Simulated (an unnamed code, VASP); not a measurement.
## HgSe: VASP beside the unnamed code

Aim: how closely do two programs agree when they are given the same cell, functional and k mesh?

Method: plane waves, with VASP 6.6.1 beside it; band structure at PBE0, in the unnamed code.

In doubt: the hybrid run may have settled on a false gap or state, so the values of those runs are not to be relied on.

## (1) The structure

It takes space group F-43m (No. 216, cubic). The conventional cell has a = 6.072 Å, b = 6.072 Å, c = 6.072 Å, α = 90.00°, β = 90.00°, γ = 90.00°. Nearest to Hg lie 4 Se at 2.63 Å. Se has 4 Hg at 2.63 Å nearest. Farther neighbours and most contacts between anions are not listed.

## (2) VASP: band structure, PBE0

The same path points are solved in both programs, so levels can be compared one by one.

Lines of VASP's logs that name or quote its potential files are left out.

Contents of INCAR:

```
SYSTEM = HgSe
PREC = Accurate
ENCUT = 350
EDIFF = 1E-06
NELM = 100
ISMEAR = 0
SIGMA = 0.03
LREAL = .FALSE.
ALGO = Normal
LHFCALC = .TRUE.
AEXX = 0.25
GGA = PE
LASPH = .TRUE.
NBANDS = 15
PRECFOCK = Fast
HFRCUT = -1
LORBIT = 11
LWAVE = .FALSE.
LCHARG = .FALSE.
KPAR = 4
```

Contents of POSCAR:

```
HgSe
1.0
    0.0000000000      3.0360000000      3.0360000000
    3.0360000000      0.0000000000      3.0360000000
    3.0360000000      3.0360000000      0.0000000000
Hg Se
1 1
Direct
    0.0000000000      0.0000000000      0.0000000000
    0.7500000000      0.7500000000      0.7500000000
```

Contents of KPOINTS:

```
Automatic mesh
0
Gamma
4 4 4
0 0 0
```

Contents of KPOINTS_OPT:

```
Line mode
10
Line-mode
Reciprocal
  0.00000000   0.00000000   0.00000000 GAMMA
  0.50000000   0.00000000   0.50000000 X

  0.50000000   0.00000000   0.50000000 X
  0.50000000   0.25000000   0.75000000 W

  0.50000000   0.25000000   0.75000000 W
  0.37500000   0.37500000   0.75000000 K

  0.37500000   0.37500000   0.75000000 K
  0.00000000   0.00000000   0.00000000 GAMMA

  0.00000000   0.00000000   0.00000000 GAMMA
  0.50000000   0.50000000   0.50000000 L

  0.50000000   0.50000000   0.50000000 L
  0.62500000   0.25000000   0.62500000 U

  0.62500000   0.25000000   0.62500000 U
  0.50000000   0.25000000   0.75000000 W

  0.50000000   0.25000000   0.75000000 W
  0.50000000   0.50000000   0.50000000 L

  0.50000000   0.50000000   0.50000000 L
  0.37500000   0.37500000   0.75000000 K

  0.62500000   0.25000000   0.62500000 U
  0.50000000   0.00000000   0.50000000 X
```

The projector-augmented-wave data sets are Hg and Se (PBE family, release 64).

Launch:

```
$ mpirun -np 4 vasp_std
```

Numbers of over 12 decimals in the logs are rounded to 6 here.

The log of the run:

```text
[banner, memory and clock lines left out]
running    4 mpi-ranks, on    1 nodes
 distrk:  each k-point on    1 cores,    4 groups
 distr:  one band on    1 cores,    1 groups

 POSCAR found type information on POSCAR HgSe
 POSCAR found :  2 types and       2 ions
 LDA part: xc-table for (Slater+PW92), standard interpolation
 found WAVECAR, reading the header
 POSCAR, INCAR and KPOINTS ok, starting setup
 FFT: planning ... GRIDC
 FFT: planning ... GRID_SOFT
 FFT: planning ... GRID
 HFRCUT set to (new)   9.491661
 reading WAVECAR
 the WAVECAR file was read successfully
 initial charge from wavefunction
 entering main loop
       N       E                     dE             d eps       ncg     rms          rms(c)
DAV:   1    -0.570864081111E+01   -0.57086E+01   -0.10184E+00   240   0.123E+01    0.377E+00
DAV:   2    -0.570683351976E+01    0.18073E-02   -0.98262E-02   268   0.371E+00    0.192E+00
DAV:   3    -0.570215576862E+01    0.46778E-02   -0.17124E-02   261   0.151E+00    0.114E+00
DAV:   4    -0.570131361498E+01    0.84215E-03   -0.20073E-03   261   0.403E-01    0.685E-01
DAV:   5    -0.570383764508E+01   -0.25240E-02   -0.41254E-04   240   0.139E-01    0.419E-01
DAV:   6    -0.570480656809E+01   -0.96892E-03   -0.21578E-04   261   0.843E-02    0.251E-01
DAV:   7    -0.570462154995E+01    0.18502E-03   -0.37831E-05   296   0.454E-02    0.148E-01
DAV:   8    -0.570454473811E+01    0.76812E-04   -0.16359E-05   303   0.265E-02    0.869E-02
DAV:   9    -0.570450588147E+01    0.38857E-04   -0.76253E-06   303   0.162E-02    0.515E-02
DAV:  10    -0.570448365931E+01    0.22222E-04   -0.34446E-06   310   0.971E-03    0.307E-02
DAV:  11    -0.570447013775E+01    0.13522E-04   -0.19494E-06   239   0.621E-03    0.184E-02
DAV:  12    -0.570446193995E+01    0.81978E-05   -0.14924E-06   197   0.467E-03    0.111E-02
DAV:  13    -0.570445723161E+01    0.47083E-05   -0.11673E-06   176   0.309E-03    0.681E-03
DAV:  14    -0.570445491000E+01    0.23216E-05   -0.10199E-06   169   0.228E-03    0.438E-03
DAV:  15    -0.570445433530E+01    0.57470E-06   -0.92894E-07   162   0.192E-03
   1 F= -.57044543E+01 E0= -.57044543E+01  d E =-.880919E-26
 Start KPOINTS_OPT (optional k-point list driver)
k-point batch [1-8\100]
       N       E                     dE             ncg
DAV:   1     0.166743514482E+03   -0.12792E+04      256
DAV:   2    -0.757906056912E+03   -0.92465E+03      261
DAV:   3    -0.803210647702E+03   -0.45305E+02      289
DAV:   4    -0.803838353118E+03   -0.62771E+00      296
DAV:   5    -0.803841315110E+03   -0.29620E-02      303
DAV:   6    -0.803841337736E+03   -0.22626E-04      296
DAV:   7    -0.803841338065E+03   -0.32852E-06      248
[...]
k-point batch [97-100\100]
       N       E                     dE             ncg
DAV:   1     0.218692765129E+04   -0.20149E+04      128
DAV:   2     0.177206331466E+04   -0.41486E+03      141
DAV:   3     0.175475414254E+04   -0.17309E+02      155
DAV:   4     0.175459259888E+04   -0.16154E+00      176
DAV:   5     0.175459184463E+04   -0.75425E-03      148
DAV:   6     0.175459184076E+04   -0.38726E-05      148
DAV:   7     0.175459184072E+04   -0.36398E-07      116
```

Parts of OUTCAR (step 2):

```text
ion  position               nearest neighbor table
   1  0.000  0.000  0.000-   2 2.63   2 2.63   2 2.63   2 2.63
   2  0.750  0.750  0.750-   1 2.63   1 2.63   1 2.63   1 2.63

  LATTYP: Found a face centered cubic cell.
 ALAT       =     6.0720000000

 Subroutine GETGRP returns: Found 24 space group operations
 (whereof 24 operations were pure point group operations)

The static configuration has the point symmetry T_d .

 Found      8 irreducible k-points:

   k-points           NKPTS =      8   k-points in BZ     NKDIM =     64   number of bands    NBANDS=     15

   dimension x,y,z NGX =    28 NGY =   28 NGZ =   28
   dimension x,y,z NGXF=    56 NGYF=   56 NGZF=   56

   ENCUT  =  350.0 eV  25.72 Ry    5.07 a.u.   6.55  6.55  6.55*2*pi/ulx,y,z

   NELECT =      18.0000    total number of electrons

 k-points in reciprocal lattice and weights: Automatic mesh
   0.00000000  0.00000000  0.00000000       0.016
   0.25000000  0.00000000  0.00000000       0.125
   0.50000000  0.00000000  0.00000000       0.062
   0.25000000  0.25000000  0.00000000       0.094
   0.50000000  0.25000000  0.00000000       0.375
  -0.25000000  0.25000000  0.00000000       0.188
   0.50000000  0.50000000  0.00000000       0.047
  -0.25000000  0.50000000  0.25000000       0.094

  exchange ACFDT corr.  =         0.00000000  see jH, gK, PRB 81, 115126

 average (electrostatic) potential at core
       1 -35.6192       2 -52.3284

 E-fermi :   1.1234

 k-point     1 :       0.0000    0.0000    0.0000
  band No.  band energies     occupation
    ...
      5      -6.6029      2.00000
      6      -6.5997      2.00000
      7       0.8920      2.00000
      8       0.9049      2.00000
      9       0.9069      2.00000
     10       1.4669      0.00000
     11       8.0383      0.00000
     12       8.0414      0.00000
     13       8.0464      0.00000
     14      11.2477      0.00000
    ...

 k-point     2 :       0.2500    0.0000    0.0000
  band No.  band energies     occupation
    ...
      5      -6.6008      2.00000
      6      -6.5984      2.00000
      7      -2.5689      2.00000
      8       0.3353      2.00000
      9       0.3939      2.00000
     10       3.4462      0.00000
     11       7.9344      0.00000
     12       8.6883      0.00000
     13       8.6936      0.00000
     14      12.1893      0.00000
    ...

 k-point     3 :       0.5000    0.0000    0.0000
  band No.  band energies     occupation
    ...
      5      -6.5544      2.00000
      6      -6.2357      2.00000
      7      -5.0860      2.00000
      8      -0.1762      2.00000
      9      -0.1560      2.00000
     10       3.5565      0.00000
     11       8.8277      0.00000
     12       8.8315      0.00000
     13       9.6933      0.00000
     14      11.9212      0.00000
    ...

  energy-cutoff  :      350.00
  volume of cell :       55.97
      direct lattice vectors                 reciprocal lattice vectors
     0.000000000  3.036000000  3.036000000    -0.164690382  0.164690382  0.164690382
     3.036000000  0.000000000  3.036000000     0.164690382 -0.164690382  0.164690382
     3.036000000  3.036000000  0.000000000     0.164690382  0.164690382 -0.164690382

 POSITION                                       TOTAL-FORCE (eV/Angst)
 -----------------------------------------------------------------------------------
      0.00000      0.00000      0.00000        -0.000000     -0.000000     -0.000000
      4.55400      4.55400      4.55400         0.000000      0.000000      0.000000
 -----------------------------------------------------------------------------------
    total drift:                               -0.087813     -0.004326      0.001039

  FREE ENERGIE OF THE ION-ELECTRON SYSTEM (eV)
  ---------------------------------------------------
  free  energy   TOTEN  =        -5.7044543353 eV

  energy  without entropy=       -5.7044543353  energy(sigma->0) =       -5.70445434

 total charge
# of ion       s       p       d       tot
------------------------------------------
    1        0.664   0.421   9.425  10.510
    2        1.463   2.384   0.033   3.880
--------------------------------------------------
tot          2.128   2.805   9.458  14.390

[... 3 further parts left out ...]
```

The k-mesh is coarse for unscreened exact exchange, which converges slowly with it.

[end of part 1 of 2]

[Lines on the potential files, build, host, timing and source positions are cut from VASP's logs without a mark.]

[Logs are printed without paths, hosts, clocks, repeated set-up lines and the standing remarks that a program may print on its own settings, such as how far it seeks lower states.]

[Hosts, paths, dates, database ids (printed as entryN), source tags and the programs' standing remarks are cut or masked in the printed files.]
